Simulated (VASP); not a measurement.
## Lattice of ReB2 across functionals and dispersion corrections

How close do the usual functionals, with and without dispersion, come to the cell of ReB2? The levels: PBEsol, r2SCAN, r2SCAN + rVV10, optB88-vdW, vdW-DF-cx, AM05 and rev-vdW-DF2. Left out of this account: 1 further run (vcrelax: its energy ran away). The start is a cell from a database of measured crystal structures.

Method: PBEsol; plane waves and PAW (Re, B), in the first sound run; inputs show where later runs differ, in VASP 6.6.1.

**1. Set-up**

Before any relaxation, the start is as follows. It takes space group P6_3/mmc (No. 194, hexagonal). The conventional cell has a = 2.900 Å, b = 2.900 Å, c = 7.478 Å, α = 90.00°, β = 90.00°, γ = 120.00°. Re has 8 B at 2.23 to 2.26 Å nearest. Nearest to B lie 3 B at 1.82 Å and 4 Re at 2.23 to 2.26 Å. Farther neighbours are not listed.

**2. Relaxation with PBEsol**

The start need not lie at this functional's minimum. ISIF = 3 frees volume, shape and positions, and EDIFFG sets the threshold on forces and stress at which the search stops. PBEsol restores the gradient expansion of exchange and is tuned for the cells of solids.

Contents of INCAR:

```
SYSTEM = ReB2
PREC = Accurate
ENCUT = 520
EDIFF = 1E-06
NELM = 100
ISMEAR = -1
SIGMA = 0.05
LREAL = .FALSE.
ALGO = Normal
GGA = PS
NBANDS = 19
LASPH = .TRUE.
LORBIT = 11
LWAVE = .FALSE.
LCHARG = .FALSE.
KPAR = 4
IBRION = 2
NSW = 60
ISIF = 3
EDIFFG = -0.01
```

Contents of POSCAR:

```
ReB2
1.0
    2.9000000000      0.0000000000      0.0000000000
   -1.4500000000      2.5114736710      0.0000000000
    0.0000000000      0.0000000000      7.4780000000
Re B
2 4
Direct
    0.3333333333      0.6666666667      0.2500000000
    0.6666666667      0.3333333333      0.7500000000
    0.3333333333      0.6666666667      0.5480000000
    0.6666666667      0.3333333333      0.0480000000
    0.3333333333      0.6666666667      0.9520000000
    0.6666666667      0.3333333333      0.4520000000
```

Contents of KPOINTS:

```
Automatic mesh
0
Gamma
9 9 3
0 0 0
```

Potentials, in the order of the species: Re and B (PBE family, release 64).

Started as:

```console
$ mpirun -np 4 vasp_std
```

The log of the run:

```text
[banner, memory and clock lines left out]
running    4 mpi-ranks, on    1 nodes
 distrk:  each k-point on    1 cores,    4 groups
 distr:  one band on    1 cores,    1 groups

 POSCAR found type information on POSCAR ReB
 POSCAR found :  2 types and       6 ions
|                                                                             |
|               ----> ADVICE to this user running VASP <----                  |
|                                                                             |
|     You enforced a specific xc type in the INCAR file but a different       |
|     [... a line on the potential file left out ...]
|     I HOPE YOU KNOW WHAT YOU ARE DOING!                                     |
|                                                                             |

 LDA part: xc-table for (Slater+PW92), standard interpolation
 POSCAR, INCAR and KPOINTS ok, starting setup
 FFT: planning ... GRIDC
 FFT: planning ... GRID_SOFT
 FFT: planning ... GRID
 WAVECAR not read
 entering main loop
       N       E                     dE             d eps       ncg     rms          rms(c)
DAV:   1     0.716644140990E+02    0.71664E+02   -0.12563E+04  1771   0.155E+03
DAV:   2    -0.551352795884E+02   -0.12680E+03   -0.11884E+03  1713   0.424E+02
DAV:   3    -0.638961748355E+02   -0.87609E+01   -0.82313E+01  1640   0.177E+02
DAV:   4    -0.641329623119E+02   -0.23679E+00   -0.23289E+00  1653   0.145E+01
DAV:   5    -0.641378317346E+02   -0.48694E-02   -0.48416E-02  1648   0.254E+00    0.664E+01
DAV:   6    -0.579201644248E+02    0.62177E+01   -0.33363E+01  1808   0.106E+02    0.105E+01
DAV:   7    -0.576648950238E+02    0.25527E+00   -0.24720E+00  1792   0.272E+01    0.129E+01
DAV:   8    -0.575694278187E+02    0.95467E-01   -0.17419E-01  1760   0.620E+00    0.107E+00
DAV:   9    -0.575662244930E+02    0.32033E-02   -0.91056E-03  1576   0.897E-01    0.414E-01
DAV:  10    -0.575661966521E+02    0.27841E-04   -0.58806E-04  1656   0.306E-01    0.997E-02
DAV:  11    -0.578741790454E+02   -0.30798E+00   -0.29128E+00  1704   0.116E-01    0.814E-02
DAV:  12    -0.579981081370E+02   -0.12393E+00   -0.72391E+00   848   0.402E-01    0.130E-01
DAV:  13    -0.575661927642E+02    0.43192E+00   -0.41328E+00   712   0.403E-01    0.422E-02
DAV:  14    -0.575661901095E+02    0.26547E-05   -0.18444E-06   704   0.287E-02    0.221E-02
DAV:  15    -0.575661889981E+02    0.11114E-05   -0.12645E-06   760   0.406E-02    0.739E-03
DAV:  16    -0.575661892602E+02   -0.26205E-06   -0.32942E-06  1053   0.158E-02
   1 F= -.57566189E+02 E0= -.57560104E+02  d E =-.575662E+02
 curvature:   0.00 expect dE= 0.000E+00 dE for cont linesearch  0.000E+00
 trial: gam= 0.00000 g(F)=  0.105E-03 g(S)=  0.129E-01 ort = 0.000E+00 (trialstep = 0.100E+01)
 search vector abs. value=  0.130E-01
 bond charge predicted
       N       E                     dE             d eps       ncg     rms          rms(c)
DAV:   1    -0.575768759985E+02   -0.10687E-01   -0.10752E+00  1229   0.433E+01    0.340E+00
DAV:   2    -0.575663200274E+02    0.10556E-01   -0.31828E-02  1671   0.505E+00    0.659E-01
DAV:   3    -0.575644047925E+02    0.19152E-02   -0.38647E-03  1559   0.644E-01    0.158E-01
DAV:   4    -0.575641347672E+02    0.27003E-03   -0.74218E-04  1613   0.438E-01    0.101E-01
DAV:   5    -0.575641369000E+02   -0.21328E-05   -0.43325E-05  1645   0.111E-01    0.421E-02
DAV:   6    -0.575641378014E+02   -0.90134E-06   -0.21711E-05  1568   0.407E-02    0.629E-03
DAV:   7    -0.575641375356E+02    0.26578E-06   -0.35047E-07   687   0.192E-02
   2 F= -.57564138E+02 E0= -.57558968E+02  d E =0.205172E-02
[...]
3 F= -.57569048E+02 E0= -.57563382E+02  d E =-.285900E-02
[...]
4 F= -.57569028E+02 E0= -.57563629E+02  d E =0.202914E-04
[...]
5 F= -.57569275E+02 E0= -.57563741E+02  d E =-.226256E-03
 curvature:  -0.24 expect dE=-0.189E-04 dE for cont linesearch -0.383E-08
 trial: gam= 0.06973 g(F)=  0.691E-04 g(S)=  0.114E-04 ort = 0.431E-05 (trialstep = 0.796E+00)
 search vector abs. value=  0.866E-04
 bond charge predicted
       N       E                     dE             d eps       ncg     rms          rms(c)
DAV:   1    -0.575693109222E+02   -0.36303E-04   -0.24205E-03  1360   0.388E-01    0.213E-02
DAV:   2    -0.575693058589E+02    0.50633E-05   -0.67250E-05  1625   0.127E-01    0.281E-02
DAV:   3    -0.575693051378E+02    0.72111E-06   -0.49143E-07   663   0.187E-02
   6 F= -.57569305E+02 E0= -.57563786E+02  d E =-.306189E-04
 trial-energy change:   -0.000031  1 .order   -0.000031   -0.000064    0.000002
 step:   0.7758(harm=  0.7758)  dis= 0.00079  next Energy=   -57.569306 (dE=-0.313E-04)
 reached required accuracy - stopping structural energy minimisation
```

It took 45 s on 4 MPI ranks of AMD EPYC 7R43, shared host; peak memory 0.7 GiB.

Lines that name or quote the potential files are left out of all logs, and their timing lines are given in words.

From OUTCAR (step 2):

```text
ion  position               nearest neighbor table
   1  0.333  0.667  0.250-   3 2.23   5 2.23   4 2.26   6 2.26   4 2.26   6 2.26   4 2.26   6 2.26

  LATTYP: Found a hexagonal cell.
 ALAT       =     2.9000000000
 C/A-ratio  =     2.5786206897

 Subroutine GETGRP returns: Found 24 space group operations
 (whereof 12 operations were pure point group operations)

The static configuration has the point symmetry D_3d.
 The point group associated with its full space group is D_6h.

 Found     24 irreducible k-points:

   k-points           NKPTS =     24   k-points in BZ     NKDIM =     24   number of bands    NBANDS=     19

   dimension x,y,z NGX =    24 NGY =   24 NGZ =   56
   dimension x,y,z NGXF=    48 NGYF=   48 NGZF=  112

   ENCUT  =  520.0 eV  38.22 Ry    6.18 a.u.   5.39  5.39 13.90*2*pi/ulx,y,z

   NELECT =      26.0000    total number of electrons

 k-points in reciprocal lattice and weights: Automatic mesh
   0.00000000  0.00000000  0.00000000       0.004
   0.11111111  0.00000000  0.00000000       0.025
   0.22222222  0.00000000  0.00000000       0.025
   0.33333333  0.00000000  0.00000000       0.025
   0.44444444  0.00000000  0.00000000       0.025
   0.11111111  0.11111111  0.00000000       0.025
   0.22222222  0.11111111  0.00000000       0.049
   0.33333333  0.11111111  0.00000000       0.049
   0.44444444  0.11111111  0.00000000       0.025
[...]
0.33333333  0.22222222  0.33333333       0.099
   0.33333333  0.33333333  0.33333333       0.016

 average (electrostatic) potential at core
       1 -39.0860       2 -39.0860       3 -24.4125       4 -24.4125       5 -24.4125
       6 -24.4125

 E-fermi :   8.0429

 k-point     1 :       0.0000    0.0000    0.0000
  band No.  band energies     occupation
    ...
      8       5.3375      2.00000
      9       5.6465      2.00000
     10       5.6465      2.00000
     11       5.9015      2.00000
     12       5.9015      2.00000
     13       8.1998      0.08303
     14       8.1998      0.08303
     15      10.4162      0.00000
     16      10.4162      0.00000
     17      11.9637      0.00000
    ...

 k-point     2 :       0.1111    0.0000    0.0000
  band No.  band energies     occupation
    ...
     10       5.5465      2.00000
     11       5.8466      2.00000
     12       6.0662      2.00000
     13       7.4442      1.99999
     14       8.0576      0.85349
     15       9.8995      0.00000
     16      10.0778      0.00000
     17      12.7197      0.00000
     18      13.1113      0.00000
     19      13.2421      0.00000

 k-point     3 :       0.2222    0.0000    0.0000
  band No.  band energies     occupation
    ...
     10       5.1186      2.00000
     11       6.0246      2.00000
     12       6.4113      2.00000
     13       7.2113      2.00000
     14       7.6777      1.99865
     15       9.1991      0.00000
     16       9.6704      0.00000
     17      13.1440      0.00000
     18      13.1648      0.00000
     19      14.0396      0.00000

  Total        0.0121783      0.0121783      0.0102467      0.0000000      0.0000000     -0.0000000
  in kB        0.3604611      0.3604611      0.3032896      0.0000000      0.0000000     -0.0000000
  external PRESSURE =       0.3414039 kB  Pullay stress =       0.0000000 kB

  energy-cutoff  :      520.00
  volume of cell :       54.13
      direct lattice vectors                 reciprocal lattice vectors
     2.890179408  0.000000000  0.000000000     0.345999282  0.199762779 -0.000000000
    -1.445089704  2.502968789 -0.000000000    -0.000000000  0.399525557  0.000000000
     0.000000000 -0.000000000  7.482675321    -0.000000000 -0.000000000  0.133642041

 POSITION                                       TOTAL-FORCE (eV/Angst)
 -----------------------------------------------------------------------------------
     -0.00000      1.66865      1.87067         0.000000     -0.000000     -0.000000
      1.44509      0.83432      5.61201        -0.000000      0.000000     -0.000000
     -0.00000      1.66865      4.09858         0.000000     -0.000000      0.000513
      1.44509      0.83432      0.35724         0.000000     -0.000000      0.000513
     -0.00000      1.66865      7.12543        -0.000000      0.000000     -0.000513
      1.44509      0.83432      3.38409        -0.000000      0.000000     -0.000513
 -----------------------------------------------------------------------------------
    total drift:                               -0.000000      0.000000     -0.000000

  FREE ENERGIE OF THE ION-ELECTRON SYSTEM (eV)
  ---------------------------------------------------
  free  energy   TOTEN  =       -57.5693051378 eV

  energy  without entropy=      -57.5582674230  energy(sigma->0) =      -57.56378628

 reached required accuracy - stopping structural energy minimisation

 total charge
# of ion       s       p       d       tot
------------------------------------------
    1        0.575   0.794   5.059   6.428
    2        0.575   0.794   5.059   6.428
    3        0.681   1.283   0.000   1.964
    4        0.681   1.283   0.000   1.964
    5        0.681   1.283   0.000   1.964
    6        0.681   1.283   0.000   1.964
--------------------------------------------------
tot          3.875   6.719  10.119  20.713

[... 3 further parts left out ...]
```

CONTCAR:

```
ReB2
   1.00000000000000
     2.8901794080595975    0.0000000000000000    0.0000000000000000
    -1.4450897040297987    2.5029687888991559   -0.0000000000000000
     0.0000000000000000   -0.0000000000000000    7.4826753207096148
  Re              B
     2     4
Direct
     0.3333333332999970    0.6666666667000030    0.2500000000000000
     0.6666666667000030    0.3333333332999970    0.7500000000000000
     0.3333333332999970    0.6666666667000030    0.5477426463398745
     0.6666666667000030    0.3333333332999970    0.0477426463398745
     0.3333333332999970    0.6666666667000030    0.9522573536601255
     0.6666666667000030    0.3333333332999970    0.4522573536601255
```

The k-mesh is coarse for a metal. The PAW data sets were made with PBE, which is usual practice but a small mismatch for other functionals. The data set Re keeps the semicore shell frozen, which is cheaper and a little less accurate. The run keeps the 24 symmetry operations of its start, so it cannot find a distortion of lower symmetry.

Relaxation path:

```
step  energy less that of the first step (eV)  largest force (eV/Å)  pressure (GPa)  volume (Å³)
   1                                   0.0000                0.0233           -1.87        54.46
   2                                   0.0021                0.0324            3.25        53.63
   3                                  -0.0029                0.0280            0.31        54.10
   4                                  -0.0028                0.0112           -0.34        54.16
   5                                  -0.0031                0.0189           -0.01        54.13
   6                                  -0.0031                0.0005            0.03        54.13
```

| conventional cell, symmetrised | before | after | change |
| --- | --- | --- | --- |
| a (Å) | 2.900 | 2.890 | -0.3 % |
| b (Å) | 2.900 | 2.890 | -0.3 % |
| c (Å) | 7.478 | 7.483 | +0.1 % |
| volume (Å³/atom) | 9.08 | 9.02 | -0.6 % |

The relaxed structure:

```xyz
6
Lattice="2.8902 0.0000 0.0000 -1.4451 2.5030 0.0000 0.0000 0.0000 7.4827" Properties=species:S:1:pos:R:3 pbc="T T T"
Re    0.0000    1.6686    1.8707
Re    1.4451    0.8343    5.6120
B     0.0000    1.6686    4.0986
B     1.4451    0.8343    0.3572
B     0.0000    1.6686    7.1254
B     1.4451    0.8343    3.3841
```

Numbers from this step:

```yaml
electrons: 26
bands: 19
irreducible_k_points: 24
symmetry_operations: 24
free_energy_toten: -57.5693 eV
energy_at_zero_smearing: -57.5638 eV
fermi_energy: 8.043 eV
pressure: 0.03414 GPa
metallic: yes
scf_cycles_over_all_ionic_steps: 44
```

It ends with a largest force of 0.001 eV/Å and a pressure of 0.03 GPa. The volume lies -0.6 % from that of the database's start, which holds the thermal and zero-point expansion of its experiment. The conventional cell has a = 2.890 and c = 7.483 Å.

(Part 1 of 3 ends here.)

[Lines on the potential files, build, host, timing and source positions are cut from VASP's logs without a mark.]

[Logs are printed without paths, hosts, clocks, repeated set-up lines and the standing remarks that a program may print on its own settings, such as how far it seeks lower states.]

[Hosts, paths, dates, database ids (printed as entryN), source tags and the programs' standing remarks are cut or masked in the printed files.]

[A measured line is paired with the nearest computed mode of its activity, which favours agreement.]

[In band tables of VASP the shares of atoms and orbitals are scaled to a sum of 1 inside the atoms' spheres.]
